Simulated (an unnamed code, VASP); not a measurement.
## P4PtF12 (I-43m) in two plane-wave programs

One calculation is typed for both programs; each brings its own data sets. How far apart do they land? The cell is taken from a series of runs on this material, whose earlier steps may have relaxed, scaled, displaced or heated it; both programs get it as it stands.

Method: plane waves, with VASP 6.6.1 beside it; PBEsol, in the unnamed code.

## Step 1: The starting structure

The structure is cubic, space group I-43m (No. 217). The conventional cell has a = 8.151 Å, b = 8.151 Å, c = 8.151 Å, α = 90.00°, β = 90.00°, γ = 90.00°. P has 3 F at 1.56 Å nearest. Nearest to Pt lie 4 P at 2.23 Å. Nearest to F lie 1 P at 1.56 Å. Farther neighbours and most contacts between anions are not listed.

## Step 2: unnamed code: relaxation of cell and atoms, PBEsol

The unnamed code runs on its default PAW (the set named soft_2) files.

The relaxed volume is the usual yardstick between codes: in a stiff, nearly cubic crystal its relative difference is about their pressure difference at one cell divided by the bulk modulus.

Contents of input.yaml:

```yaml
crystal:
  lattice:
    - [-4.0752912, 4.0752912, 4.0752912]
    - [4.0752912, -4.0752912, 4.0752912]
    - [4.0752912, 4.0752912, -4.0752912]
  atoms:
    - { symbol: P, position: [0.68472675, 0.68472675, 0.68472675] }
    - { symbol: P, position: [0.0, 0.31527325, 0.0] }
    - { symbol: P, position: [0.31527325, 0.0, 0.0] }
    - { symbol: P, position: [0.0, 0.0, 0.31527325] }
    - { symbol: Pt, position: [0.0, 0.0, 0.0] }
    - { symbol: F, position: [0.79580642, 0.79580642, 0.28771628] }
    - { symbol: F, position: [0.50809014, 0.71228372, 0.50809014] }
    - { symbol: F, position: [0.0, 0.49190986, 0.20419358] }
    - { symbol: F, position: [0.20419358, 0.0, 0.49190986] }
    - { symbol: F, position: [0.49190986, 0.0, 0.20419358] }
    - { symbol: F, position: [0.50809014, 0.50809014, 0.71228372] }
    - { symbol: F, position: [0.79580642, 0.28771628, 0.79580642] }
    - { symbol: F, position: [0.49190986, 0.20419358, 0.0] }
    - { symbol: F, position: [0.20419358, 0.49190986, 0.0] }
    - { symbol: F, position: [0.0, 0.20419358, 0.49190986] }
    - { symbol: F, position: [0.71228372, 0.50809014, 0.50809014] }
    - { symbol: F, position: [0.28771628, 0.79580642, 0.79580642] }
basis:
  ecutwfc: 420
  xc_grid: 2
hamiltonian:
  xc: pbesol
kpoints:
  mp_grid: { grid: [5, 5, 5] }
scf:
  occupations: { method: fermi_dirac, width: 0.01 }
  max_iter: 150
output:
  forces: true
  stress: true
relax:
  f_tol: 0.01
  max_steps: 60
  cell: {}
checkpoint:
  write: "../pbesol.run"
  compress: false
  write_wavefunctions: false
  write_every: 100000
```

On the command line:

```console
$ dft run input.yaml --threads 1 --pin off --max-ram 2355MiB --backend cpu --events-out ev --progress --plain --runs-dir out
```

Numbers of over 12 decimals in the logs are rounded to 6 here.

What it wrote:

```text
Engine: dft, aarch64-unknown-linux-gnu
Pseudopotentials: kind: paw
Pseudopotential: P, paw, valence charge 5, recommended cutoff 420 eV (normal), P.paw
Pseudopotential: Pt, paw, valence charge 18, recommended cutoff 420 eV (normal), Pt.paw
Pseudopotential: F, paw, valence charge 7, recommended cutoff 420 eV (normal), F.paw
Functional definition: PBEsol
  exchange = pbesol_x
  correlation = pbesol_c
Crystal: 17 atoms, lattice volume = 270.730 Å³
Basis set: ecut = 420 eV, 5281 PW (Γ), exchange–correlation on 96×96×96 points (8 copies of the dense FFT grid, shifted against one another)
Bands: 78, of which v1, the nominal top of the filled ones, is band 61 counted from 1 (60 counted from 0)
Symmetry: 24 space group operations
Space group: I-43m (ITA 217), of the structure as read, at distance tolerance 6.5e-5 Å
k-points: 10 of 125 (time reversal used)
Non-local potential: P, projectors of the file, l = 0: 2, l = 1: 2, l = 2: 2
Non-local potential: Pt, projectors of the file, l = 0: 3, l = 1: 2, l = 2: 2, l = 3: 1
Non-local potential: F, projectors of the file, l = 0: 2, l = 1: 2, l = 2: 1
PAW form: soft (Blöchl's): semilocal exchange-correlation on the pseudo side does not see the compensation charge
PAW frozen core: P, regenerated for the run's functional, and the local potential with it (the file was generated under x = pbe(κ = 0.804, μ = 0.219515), c = pbe(β = 0.066725))
PAW frozen core: Pt, regenerated for the run's functional, and the local potential with it (the file was generated under x = pbe(κ = 0.804, μ = 0.219515), c = pbe(β = 0.066725))
PAW frozen core: F, regenerated for the run's functional, and the local potential with it (the file was generated under x = pbe(κ = 0.804, μ = 0.219515), c = pbe(β = 0.066725))
PAW one-centre angular grid: P, 110 points (default); XC on 64 Gauss nodes
PAW one-centre angular grid: Pt, 590 points (default); XC on 64 Gauss nodes
PAW one-centre angular grid: F, 110 points (default); XC on 64 Gauss nodes
Initial density: superposition of atomic densities (neutral atoms: chi_scale 0, normalization atom), corrected by the library's trained network
Initial wavefunctions: pseudopotential atomic-orbital guess
Functional: x = pbesol(κ = 0.804, μ = 0.123457), c = pbesol(β = 0.046)
SCF iter   1: F=—  HF=-24955.887949 eV  |F-HF|=—  |Δ(HF+E_count)|=         —  Δρ=1.47e-2  dr2=5.91e-1  ethr=1.77e-3  ⟨swp⟩=8.0  Hψ=3722  notcnv=0  defer=17
preconditioner: auto → Resta (q_TF=auto, 2.389 Å⁻¹)  ε∞=3.0  [insulator: Δε(μ)=5.205 eV  Ē_g=17.052 eV  σ=0.010 eV  W_gap=1.00  n_scr=54 (ndim 8)  ℏωp=24.1 eV  f_vac=0.240  D(μ)=0.00/eV (n_scr^D=0)  ε∞_Penn≈3.0]
SCF iter   2: F=—  HF=-24955.753765 eV  |F-HF|=—  |Δ(HF+E_count)|=   1.34e-1  Δρ=6.21e-3  dr2=9.54e-2  ethr=4.85e-4  ⟨swp⟩=3.9  Hψ=1697  notcnv=0  defer=79
SCF iter   3: F=—  HF=-24955.735070 eV  |F-HF|=—  |Δ(HF+E_count)|=   1.87e-2  Δρ=2.54e-3  dr2=2.16e-2  ethr=7.82e-5  ⟨swp⟩=3.0  Hψ=1630  notcnv=0  defer=79
SCF iter   4: F=—  HF=-24955.731236 eV  |F-HF|=—  |Δ(HF+E_count)|=   3.83e-3  Δρ=1.58e-3  dr2=6.03e-3  ethr=1.77e-5  ⟨swp⟩=3.0  Hψ=1044  notcnv=0  defer=79
SCF iter   5: F=—  HF=-24955.729769 eV  |F-HF|=—  |Δ(HF+E_count)|=   1.47e-3  Δρ=2.90e-4  dr2=4.19e-4  ethr=4.94e-6  ⟨swp⟩=2.1  Hψ=1150  notcnv=0  defer=79
SCF iter   6: F=—  HF=-24955.729828 eV  |F-HF|=—  |Δ(HF+E_count)|=   5.93e-5  Δρ=1.04e-4  dr2=3.83e-5  ethr=3.43e-7  ⟨swp⟩=2.9  Hψ=1226  notcnv=0  defer=79
SCF iter   7: F=—  HF=-24955.729506 eV  |F-HF|=—  |Δ(HF+E_count)|=   3.22e-4  Δρ=1.69e-5  dr2=1.12e-6  ethr=3.14e-8  ⟨swp⟩=2.3  Hψ=1171  notcnv=0  defer=79
SCF iter   8: F=-24955.729508 eV  HF=-24955.729508 eV  |F-HF|=5.65e-8  |Δ(HF+E_count)|=   1.87e-6  Δρ=3.58e-6  dr2=3.83e-8  ethr=8.20e-11  ⟨swp⟩=4.1  Hψ=3345  notcnv=0
SCF 1 converged in 8 iterations: F = -24955.729508 eV  dr2 = 3.83e-8
  greatest PAW one-centre occupation: 1.000 electrons in one spin orbital (limit 2), on the Pt atom at site 4 (counted from 0), in its partial waves of l = 0
relax step   1: F+E_penalty+E_count = -24955.72950790 eV  Δ(F+E_penalty+E_count) = +0.000e0 eV  max|allowed force component| = 2.584e-1 eV/Å  Δτ_max = 0.0000 Å  P = +1.847 GPa  Ω = 270.730 Å³  (8 SCF iters, dr2 threshold 1.00e-7 eV, accepted)
[...]
relax step  17: F+E_penalty+E_count = -24955.89400473 eV  Δ(F+E_penalty+E_count) = -3.529e-2 eV  max|allowed force component| = 3.148e-3 eV/Å  Δτ_max = 0.0000 Å  P = +0.057 GPa  Ω = 334.133 Å³  stress off target by 5.71e-2 GPa  SCF on the basis re-selected at this cell (its energy is not comparable with the rows above)  (7 SCF iters)
[...]
relax step  18: F+E_penalty+E_count = -24955.87986762 eV  Δ(F+E_penalty+E_count) = +1.414e-2 eV  max|allowed force component| = 2.206e-3 eV/Å  Δτ_max = 0.0145 Å  P = +0.014 GPa  Ω = 338.968 Å³  energy of the carried Pulay correction = -1.494e-2 eV  (8 SCF iters, dr2 threshold 8.14e-9 eV, accepted)
[...]
relax step  19: F+E_penalty+E_count = -24955.89502303 eV  Δ(F+E_penalty+E_count) = -1.516e-2 eV  max|allowed force component| = 3.099e-3 eV/Å  Δτ_max = 0.0000 Å  P = +0.037 GPa  Ω = 338.968 Å³  stress off target by 3.73e-2 GPa  SCF on the basis re-selected at this cell (its energy is not comparable with the rows above)  (6 SCF iters)
basis re-selected at this cell: Δ(F+E_penalty+E_count) = -1.516e-2 eV, ΔP = +0.023 GPa vs the last step (what re-selecting the basis moved, of the pressure what is left beyond the Pulay correction that the steps carried, after the strain that the cell walked since its last selection, with what the two solves' SCF thresholds leave and, on support functions, any second-order correction that the steps lacked; it is no m [...]
SCF converged after 6 iterations
Free energy (F): -24955.895023 eV
Harris-Foulkes:  -24955.895023 eV  (|F-HF|=4.37e-11)
Internal energy: -24955.895023 eV  (E = F + TS)
E sigma→0 (E₀):  -24955.895023 eV
Fermi energy:    2.934606 eV
--- Per-component energies (eV) ---
  E_band       = -1539.770162
  E_kinetic    = 3411.720109
  E_local      = -14278.507218  (includes V_loc(G=0)·N_el)
  E_nonlocal   = 1207.129195
  E_hartree    = 5494.519034
  E_xc         = -1445.765484
  E_vxc        = -1758.825725  (∫ρ·V_xc dr)
  E_paw        = -13855.093686  (= ΣΔE_a)
  E_vpaw       = -1110.349178  (= ΣTr[D̂ρ^β])
  E_aug_tail   = 0.024586  (compensation charges beyond the density's cutoff)
  E_ewald      = -5490.902235
  E_core_change = 0.980677  (= ΣΔE_core)
  E_smearing   = -0.000000  (= −TS)
  E_closure    = -0.000000  (closes the sum)
  Σ components = -24955.895023   (vs F -24955.895023, Δ=0.00e0)
--- Forces (eV/Å), atoms counted from 1 ---
  atom   1  P      0.00120312     0.00120312     0.00120312
  atom   2  P     -0.00120312     0.00120312    -0.00120312
  atom   3  P      0.00120312    -0.00120312    -0.00120312
  atom   4  P     -0.00120312    -0.00120312     0.00120312
  atom   5  Pt    -0.00000000    -0.00000000    -0.00000000
  atom   6  F     -0.00076042    -0.00076042    -0.00309857
  atom   7  F      0.00076042    -0.00309857     0.00076042
  atom   8  F      0.00309857     0.00076042    -0.00076042
  atom   9  F     -0.00076042     0.00309857     0.00076042
  atom  10  F      0.00076042     0.00309857    -0.00076042
  atom  11  F      0.00076042     0.00076042    -0.00309857
  atom  12  F     -0.00076042    -0.00309857    -0.00076042
  atom  13  F      0.00076042    -0.00076042     0.00309857
  atom  14  F     -0.00076042     0.00076042     0.00309857
  atom  15  F      0.00309857    -0.00076042     0.00076042
  atom  16  F     -0.00309857     0.00076042     0.00076042
  atom  17  F     -0.00309857    -0.00076042    -0.00076042
  max |Σ_I F_I| component: 1.69e-17 eV/Å
--- Stress (GPa, compression-positive) ---
        0.037264      -0.000000       0.000000
       -0.000000       0.037264      -0.000000
        0.000000      -0.000000       0.037264
  P = ⅓ Tr σ = 0.0373 GPa (0.373 kbar)
--- Relaxed structure (14 steps of the walk, 14 accepted, 5 SCFs on fresh bases) ---
  F+E_penalty+E_count = -24955.89502303 eV   max|allowed force component| = 3.099e-3 eV/Å   (the final SCF, on the basis selected at the relaxed cell)
  cell:  # Å, volume = 338.9683 Å³
    - [-4.392378, 4.392378, 4.392378]
    - [4.392378, -4.392378, 4.392378]
    - [4.392378, 4.392378, -4.392378]
  atoms:
    - { symbol: P, position: [0.707211, 0.707211, 0.707211] }
    - { symbol: P, position: [0.0, 0.292789, 0.0] }
    - { symbol: P, position: [0.292789, 0.0, 0.0] }
    - { symbol: P, position: [0.0, 0.0, 0.292789] }
    - { symbol: Pt, position: [-2.5371882658595623e-19, -1.2676160341380286e-19, -3.464425920460532e-19] }
    - { symbol: F, position: [0.809491, 0.809491, 0.266914] }
    - { symbol: F, position: [0.542578, 0.733086, 0.542578] }
    - { symbol: F, position: [-2.7755575615628914e-17, 0.457422, 0.190509] }
    - { symbol: F, position: [0.190509, 0.0, 0.457422] }
    - { symbol: F, position: [0.457422, -2.7755575615628914e-17, 0.190509] }
    - { symbol: F, position: [0.542578, 0.542578, 0.733086] }
    - { symbol: F, position: [0.809491, 0.266914, 0.809491] }
    - { symbol: F, position: [0.457422, 0.190509, -2.7755575615628914e-17] }
    - { symbol: F, position: [0.190509, 0.457422, 0.0] }
    - { symbol: F, position: [0.0, 0.190509, 0.457422] }
    - { symbol: F, position: [0.733086, 0.542578, 0.542578] }
    - { symbol: F, position: [0.266914, 0.809491, 0.809491] }
```

Wall time 7.2 min (1 thread of Arm Neoverse V2, shared host); peak memory 0.6 GiB.

[end of part 1 of 2]

[Lines on the potential files, build, host, timing and source positions are cut from VASP's logs without a mark.]

[Logs are printed without paths, hosts, clocks, repeated set-up lines and the standing remarks that a program may print on its own settings, such as how far it seeks lower states.]

[Hosts, paths, dates, database ids (printed as entryN), source tags and the programs' standing remarks are cut or masked in the printed files.]

[VASP runs that did not converge can be left out without a line of their own.]
